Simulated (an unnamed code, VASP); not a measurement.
# NbH2 in two plane-wave programs

One calculation is typed for both programs; each brings its own data sets. How far apart do they land? The cell is taken from a series of runs on this material, whose earlier steps may have relaxed, scaled, displaced or heated it; both programs get it as it stands.

Program: the unnamed code. Level of theory: plane waves, with VASP 6.6.1 beside it; PBEsol. Results are calculated unless marked as measured.

## (1) Set-up

It takes space group Fm-3m (No. 225, cubic). Conventional cell: a = 4.518 Å, b = 4.518 Å, c = 4.518 Å, α = 90.00°, β = 90.00°, γ = 90.00°. Nearest to Nb lie 8 H at 1.96 Å. H has 4 Nb at 1.96 Å nearest. Farther neighbours are not listed.

## (2) VASP: zone-centre phonons, PBEsol

Second derivatives magnify differences that forces hide, and they need a tight electronic threshold.

Lines of VASP's logs that name or quote its potential files are left out.

INCAR

```
SYSTEM = NbH2
PREC = Accurate
ENCUT = 500
EDIFF = 1E-08
NELM = 120
ISMEAR = 1
SIGMA = 0.15
LREAL = .FALSE.
ALGO = Normal
GGA = PS
NBANDS = 13
LASPH = .TRUE.
LORBIT = 11
LWAVE = .FALSE.
LCHARG = .FALSE.
ISIF = 2
IBRION = 8
GGA_COMPAT = .FALSE.
```

POSCAR

```
NbH2
1.0
    0.0000000000      2.2588959129      2.2588959129
    2.2588959129      0.0000000000      2.2588959129
    2.2588959129      2.2588959129      0.0000000000
Nb H
1 2
Direct
    0.0000000000      0.0000000000      0.0000000000
    0.2500000000      0.2500000000      0.2500000000
    0.7500000000      0.7500000000      0.7500000000
```

KPOINTS

```
Automatic mesh
0
Gamma
16 16 16
0 0 0
```

PAW data sets: Nb_sv and H (PBE family, release 64).

Command:

```bash
export OMP_NUM_THREADS=3
mpirun -np 1 vasp_std
```

Numbers of over 12 decimals in the logs are rounded to 6 here.

Output:

```text
[banner, memory and clock lines left out]
running    1 mpi-ranks, on    1 nodes
 distrk:  each k-point on    1 cores,    1 groups
 distr:  one band on    1 cores,    1 groups
 Offloading initialized ...    1 GPUs detected
 POSCAR found type information on POSCAR NbH
 POSCAR found :  2 types and       3 ions
|                                                                             |
|               ----> ADVICE to this user running VASP <----                  |
|                                                                             |
|     You enforced a specific xc type in the INCAR file but a different       |
|     [... a line on the potential file left out ...]
|     I HOPE YOU KNOW WHAT YOU ARE DOING!                                     |
|                                                                             |

 LDA part: xc-table for (Slater+PW92), standard interpolation
 POSCAR, INCAR and KPOINTS ok, starting setup
 FFT: planning ... GRIDC
 FFT: planning ... GRID_SOFT
 FFT: planning ... GRID
 WAVECAR not read
 entering main loop
       N       E                     dE             d eps       ncg     rms          rms(c)
DAV:   1     0.119402076854E+03    0.11940E+03   -0.78217E+03  3770   0.110E+03
DAV:   2    -0.145245043535E+02   -0.13393E+03   -0.12696E+03  4325   0.397E+02
DAV:   3    -0.196017756010E+02   -0.50773E+01   -0.47697E+01  5623   0.657E+01
DAV:   4    -0.198883689070E+02   -0.28659E+00   -0.28555E+00  5211   0.146E+01
DAV:   5    -0.198962592261E+02   -0.78903E-02   -0.78882E-02  5564   0.213E+00    0.973E+00
DAV:   6    -0.186513537454E+02    0.12449E+01   -0.16574E+00  6135   0.148E+01    0.305E+00
DAV:   7    -0.185035445588E+02    0.14781E+00   -0.39950E-01  6293   0.624E+00    0.809E-01
DAV:   8    -0.185013363132E+02    0.22082E-02   -0.28348E-02  5300   0.219E+00    0.312E-01
DAV:   9    -0.185014719943E+02   -0.13568E-03   -0.31952E-03  6501   0.581E-01    0.757E-02
DAV:  10    -0.185013749743E+02    0.97020E-04   -0.25262E-04  4498   0.151E-01    0.114E-02
DAV:  11    -0.185013745487E+02    0.42560E-06   -0.14213E-05  5292   0.384E-02    0.445E-03
DAV:  12    -0.185013736320E+02    0.91676E-06   -0.73425E-07  5365   0.102E-02    0.202E-03
DAV:  13    -0.185013733223E+02    0.30962E-06   -0.15011E-07  5941   0.573E-03    0.487E-04
DAV:  14    -0.185013733186E+02    0.37369E-08   -0.25903E-09  2840   0.554E-04
   1 F= -.18501373E+02 E0= -.18501703E+02  d E =0.989148E-03
 Linear response reoptimize wavefunctions to high precision
DAV:   1    -0.185013733139E+02    0.47515E-08   -0.16671E-09  3708   0.497E-04
DAV:   2    -0.185013733139E+02   -0.29900E-10   -0.29787E-10  2560   0.235E-04
 Linear response DOF=            2
 Linear response progress:
  Degree of freedom:   1/  2
       N       E                     dE             d eps       ncg     rms          rms(c)
RMM:   1    -0.545721206430E+00   -0.54572E+00    0.51375E+00  9572   0.312E+01
RMM:   2    -0.458202156619E+00    0.87519E-01   -0.43471E-01 13586   0.545E+00    0.129E-01
RMM:   3    -0.458384551345E+00   -0.18239E-03   -0.27544E-02 17619   0.139E+00    0.606E-02
RMM:   4    -0.458211427090E+00    0.17312E-03   -0.65856E-03 22583   0.499E-01    0.277E-02
RMM:   5    -0.458451259703E+00   -0.23983E-03   -0.10529E-03 22328   0.196E-01    0.195E-02
RMM:   6    -0.458433134533E+00    0.18125E-04   -0.34035E-04 22161   0.103E-01    0.467E-03
RMM:   7    -0.458346698418E+00    0.86436E-04   -0.14806E-04 22920   0.542E-02    0.332E-03
RMM:   8    -0.458346241356E+00    0.45706E-06   -0.74214E-05 23437   0.303E-02    0.169E-03
RMM:   9    -0.458350587899E+00   -0.43465E-05   -0.42092E-05 23167   0.175E-02    0.889E-04
RMM:  10    -0.458366502533E+00   -0.15915E-04   -0.25308E-05 21636   0.115E-02    0.149E-04
RMM:  11    -0.458367778305E+00   -0.12758E-05   -0.16395E-05 23076   0.763E-03    0.643E-04
RMM:  12    -0.458362650708E+00    0.51276E-05   -0.10679E-05 20538   0.572E-03    0.164E-04
RMM:  13    -0.458362817989E+00   -0.16728E-06   -0.73185E-06 23009   0.389E-03    0.211E-04
RMM:  14    -0.458363941504E+00   -0.11235E-05   -0.48396E-06 22609   0.285E-03    0.214E-04
RMM:  15    -0.458364116548E+00   -0.17504E-06   -0.33713E-06 23464   0.215E-03    0.246E-04
RMM:  16    -0.458364115490E+00    0.10588E-08   -0.22352E-06 23985   0.167E-03    0.275E-04
RMM:  17    -0.458364694269E+00   -0.57878E-06   -0.16287E-06 19329   0.138E-03    0.308E-04
RMM:  18    -0.458364653173E+00    0.41096E-07   -0.10004E-06 21917   0.107E-03    0.325E-04
RMM:  19    -0.458364437978E+00    0.21519E-06   -0.80545E-07 19449   0.890E-04    0.338E-04
RMM:  20    -0.458364621646E+00   -0.18367E-06   -0.44891E-07 19559   0.726E-04    0.349E-04
 first order change of Fermi-energy   0.74116E-03
 force on displaced ion       1 direction 1 :  -9.061   0.000   0.000
 Linear response progress:
  Degree of freedom:   2/  2
       N       E                     dE             d eps       ncg     rms          rms(c)
RMM:   1    -0.168252044194E-01   -0.16825E-01   -0.61572E-04 38371   0.848E-01
RMM:   2    -0.160259821700E-01    0.79922E-03   -0.10127E-03 29835   0.229E-01    0.995E-02
RMM:   3    -0.163490177654E-01   -0.32304E-03   -0.33194E-04 32984   0.103E-01    0.547E-02
RMM:   4    -0.169090521657E-01   -0.56003E-03   -0.12147E-04 33256   0.701E-02    0.964E-03
RMM:   5    -0.170201823862E-01   -0.11113E-03   -0.14141E-05 34351   0.240E-02    0.146E-03
RMM:   6    -0.170131058467E-01    0.70765E-05   -0.18795E-06 36702   0.860E-03    0.859E-04
RMM:   7    -0.170137449239E-01   -0.63908E-06   -0.23324E-07 38312   0.302E-03    0.131E-04
RMM:   8    -0.170132946338E-01    0.45029E-06   -0.56052E-08 40723   0.115E-03    0.677E-05
RMM:   9    -0.170136751511E-01   -0.38052E-06   -0.15350E-08 39959   0.413E-04    0.206E-05
RMM:  10    -0.170135657342E-01    0.10942E-06   -0.57438E-09 40807   0.179E-04    0.676E-06
RMM:  11    -0.170135840620E-01   -0.18328E-07   -0.29817E-09 40676   0.826E-05    0.175E-06
RMM:  12    -0.170135693113E-01    0.14751E-07   -0.21085E-09 40903   0.445E-05    0.862E-07
RMM:  13    -0.170135706733E-01   -0.13620E-08   -0.15849E-09 39915   0.290E-05    0.283E-07
 first order change of Fermi-energy  -0.44804E-04
 force on displaced ion       2 direction 1 :  -5.365   0.000   0.000
 Linear response finished
```

Hardware: 1 × NVIDIA H100 80GB HBM3 (shared with other runs) with 1 MPI rank × 3 threads of AMD EPYC 7R13 (Zen 3), shared host.

Parts of OUTCAR (step 2):

```text
ion  position               nearest neighbor table
   1  0.000  0.000  0.000-   3 1.96   3 1.96   3 1.96   2 1.96   3 1.96   2 1.96   2 1.96   2 1.96

  LATTYP: Found a face centered cubic cell.
 ALAT       =     4.5177918258

 Subroutine GETGRP returns: Found 48 space group operations
 (whereof 48 operations were pure point group operations)

The static configuration has the point symmetry O_h .

 Found    145 irreducible k-points:

   k-points           NKPTS =    145   k-points in BZ     NKDIM =    145   number of bands    NBANDS=     13

   dimension x,y,z NGX =    24 NGY =   24 NGZ =   24
   dimension x,y,z NGXF=    48 NGYF=   48 NGZF=   48

   ENCUT  =  500.0 eV  36.75 Ry    6.06 a.u.   5.82  5.82  5.82*2*pi/ulx,y,z

   NELECT =      15.0000    total number of electrons

 k-points in reciprocal lattice and weights: Automatic mesh
   0.00000000  0.00000000  0.00000000       0.000
   0.06250000  0.00000000  0.00000000       0.002
   0.12500000  0.00000000  0.00000000       0.002
   0.18750000  0.00000000  0.00000000       0.002
   0.25000000  0.00000000  0.00000000       0.002
   0.31250000  0.00000000  0.00000000       0.002
   0.37500000  0.00000000  0.00000000       0.002
   0.43750000  0.00000000  0.00000000       0.002
   0.50000000  0.00000000  0.00000000       0.001
[...]
-0.31250000  0.50000000  0.18750000       0.003
  -0.25000000  0.50000000  0.25000000       0.001

 average (electrostatic) potential at core
       1 -78.5721       2 -27.4859       3 -27.4859

  Total       -0.0741008     -0.0741008     -0.0741008      0.0000000      0.0000000      0.0000000
  in kB       -5.1500879     -5.1500879     -5.1500879      0.0000000      0.0000000      0.0000000
  external PRESSURE =      -5.1500879 kB  Pullay stress =       0.0000000 kB

  energy-cutoff  :      500.00
  volume of cell :       23.05
      direct lattice vectors                 reciprocal lattice vectors
     0.000000000  2.258895913  2.258895913    -0.221347074  0.221347074  0.221347074
     2.258895913  0.000000000  2.258895913     0.221347074 -0.221347074  0.221347074
     2.258895913  2.258895913  0.000000000     0.221347074  0.221347074 -0.221347074

 POSITION                                       TOTAL-FORCE (eV/Angst)
 -----------------------------------------------------------------------------------
      0.00000      0.00000      0.00000        -0.000000      0.000000     -0.000000
      1.12945      1.12945      1.12945        -0.000000     -0.000000      0.000000
      3.38834      3.38834      3.38834         0.000000      0.000000      0.000000
 -----------------------------------------------------------------------------------
    total drift:                               -0.000000     -0.000000      0.000000

 Eigenvectors and eigenvalues of the dynamical matrix
 ----------------------------------------------------

   1 f  =   39.085174 THz   245.579390 2PiTHz 1303.741065 cm-1   161.643218 meV
             X         Y         Z           dx          dy          dz
      0.000000  0.000000  0.000000    -0.000000   -0.000000    0.000000
      1.129448  1.129448  1.129448    -0.059832   -0.665167    0.232321
      3.388344  3.388344  3.388344     0.059832    0.665167   -0.232321

   2 f  =   39.085174 THz   245.579390 2PiTHz 1303.741065 cm-1   161.643218 meV
             X         Y         Z           dx          dy          dz
      0.000000  0.000000  0.000000    -0.000000    0.000000   -0.000000
      1.129448  1.129448  1.129448    -0.113839   -0.220968   -0.661977
      3.388344  3.388344  3.388344     0.113839    0.220968    0.661977

   3 f  =   39.085174 THz   245.579390 2PiTHz 1303.741065 cm-1   161.643218 meV
             X         Y         Z           dx          dy          dz
      0.000000  0.000000  0.000000    -0.000000    0.000000    0.000000
      1.129448  1.129448  1.129448    -0.695313    0.093415    0.088390
      3.388344  3.388344  3.388344     0.695313   -0.093415   -0.088390

   4 f  =   33.445853 THz   210.146491 2PiTHz 1115.633564 cm-1   138.320871 meV
             X         Y         Z           dx          dy          dz
      0.000000  0.000000  0.000000     0.096565    0.106355    0.025931
      1.129448  1.129448  1.129448    -0.462754   -0.509669   -0.124266
      3.388344  3.388344  3.388344    -0.462754   -0.509669   -0.124266

   5 f  =   33.445853 THz   210.146491 2PiTHz 1115.633564 cm-1   138.320871 meV
             X         Y         Z           dx          dy          dz
      0.000000  0.000000  0.000000    -0.107170    0.084794    0.051314
      1.129448  1.129448  1.129448     0.513576   -0.406345   -0.245905
      3.388344  3.388344  3.388344     0.513576   -0.406345   -0.245905

   6 f  =   33.445853 THz   210.146491 2PiTHz 1115.633564 cm-1   138.320871 meV
             X         Y         Z           dx          dy          dz
      0.000000  0.000000  0.000000     0.022324   -0.052983    0.134175
      1.129448  1.129448  1.129448    -0.106979    0.253903   -0.642989
      3.388344  3.388344  3.388344    -0.106979    0.253903   -0.642989

   7 f/i=    0.027388 THz     0.172085 2PiTHz    0.913572 cm-1     0.113268 meV
             X         Y         Z           dx          dy          dz
      0.000000  0.000000  0.000000    -0.789558   -0.594745   -0.039591
      1.129448  1.129448  1.129448    -0.082380   -0.062054   -0.004131
      3.388344  3.388344  3.388344    -0.082380   -0.062054   -0.004131

   8 f/i=    0.027388 THz     0.172085 2PiTHz    0.913572 cm-1     0.113268 meV
             X         Y         Z           dx          dy          dz
      0.000000  0.000000  0.000000     0.594933   -0.790365    0.008375
      1.129448  1.129448  1.129448     0.062073   -0.082464    0.000874
      3.388344  3.388344  3.388344     0.062073   -0.082464    0.000874

   9 f/i=    0.027388 THz     0.172085 2PiTHz    0.913572 cm-1     0.113268 meV
             X         Y         Z           dx          dy          dz
      0.000000  0.000000  0.000000    -0.036665   -0.017126    0.988460
      1.129448  1.129448  1.129448    -0.003826   -0.001787    0.103133
      3.388344  3.388344  3.388344    -0.003826   -0.001787    0.103133

 ELASTIC MODULI CONTR FROM IONIC RELAXATION (kBar)
 Direction    XX          YY          ZZ          XY          YZ          ZX
 --------------------------------------------------------------------------------
 XX          -0.0000     -0.0000      0.0000     -0.0000      0.0000      0.0000
 YY          -0.0000     -0.0000     -0.0000     -0.0000     -0.0000      0.0000
 ZZ           0.0000     -0.0000     -0.0000      0.0000     -0.0000      0.0000
 XY          -0.0000     -0.0000      0.0000   -597.2308      0.0000     -0.0000
 YZ           0.0000     -0.0000     -0.0000      0.0000   -597.2308      0.0000
 ZX           0.0000      0.0000      0.0000     -0.0000      0.0000   -597.2308
 --------------------------------------------------------------------------------
```

Energies printed during the response cycles are not total energies of the cell.

(Continued in part 2 of 2.)

[Lines on the potential files, build, host, timing and source positions are cut from VASP's logs without a mark.]

[Logs are printed without paths, hosts, clocks, repeated set-up lines and the standing remarks that a program may print on its own settings, such as how far it seeks lower states.]

[Hosts, paths, dates, database ids (printed as entryN), source tags and the programs' standing remarks are cut or masked in the printed files.]

[VASP runs that did not converge can be left out without a line of their own.]
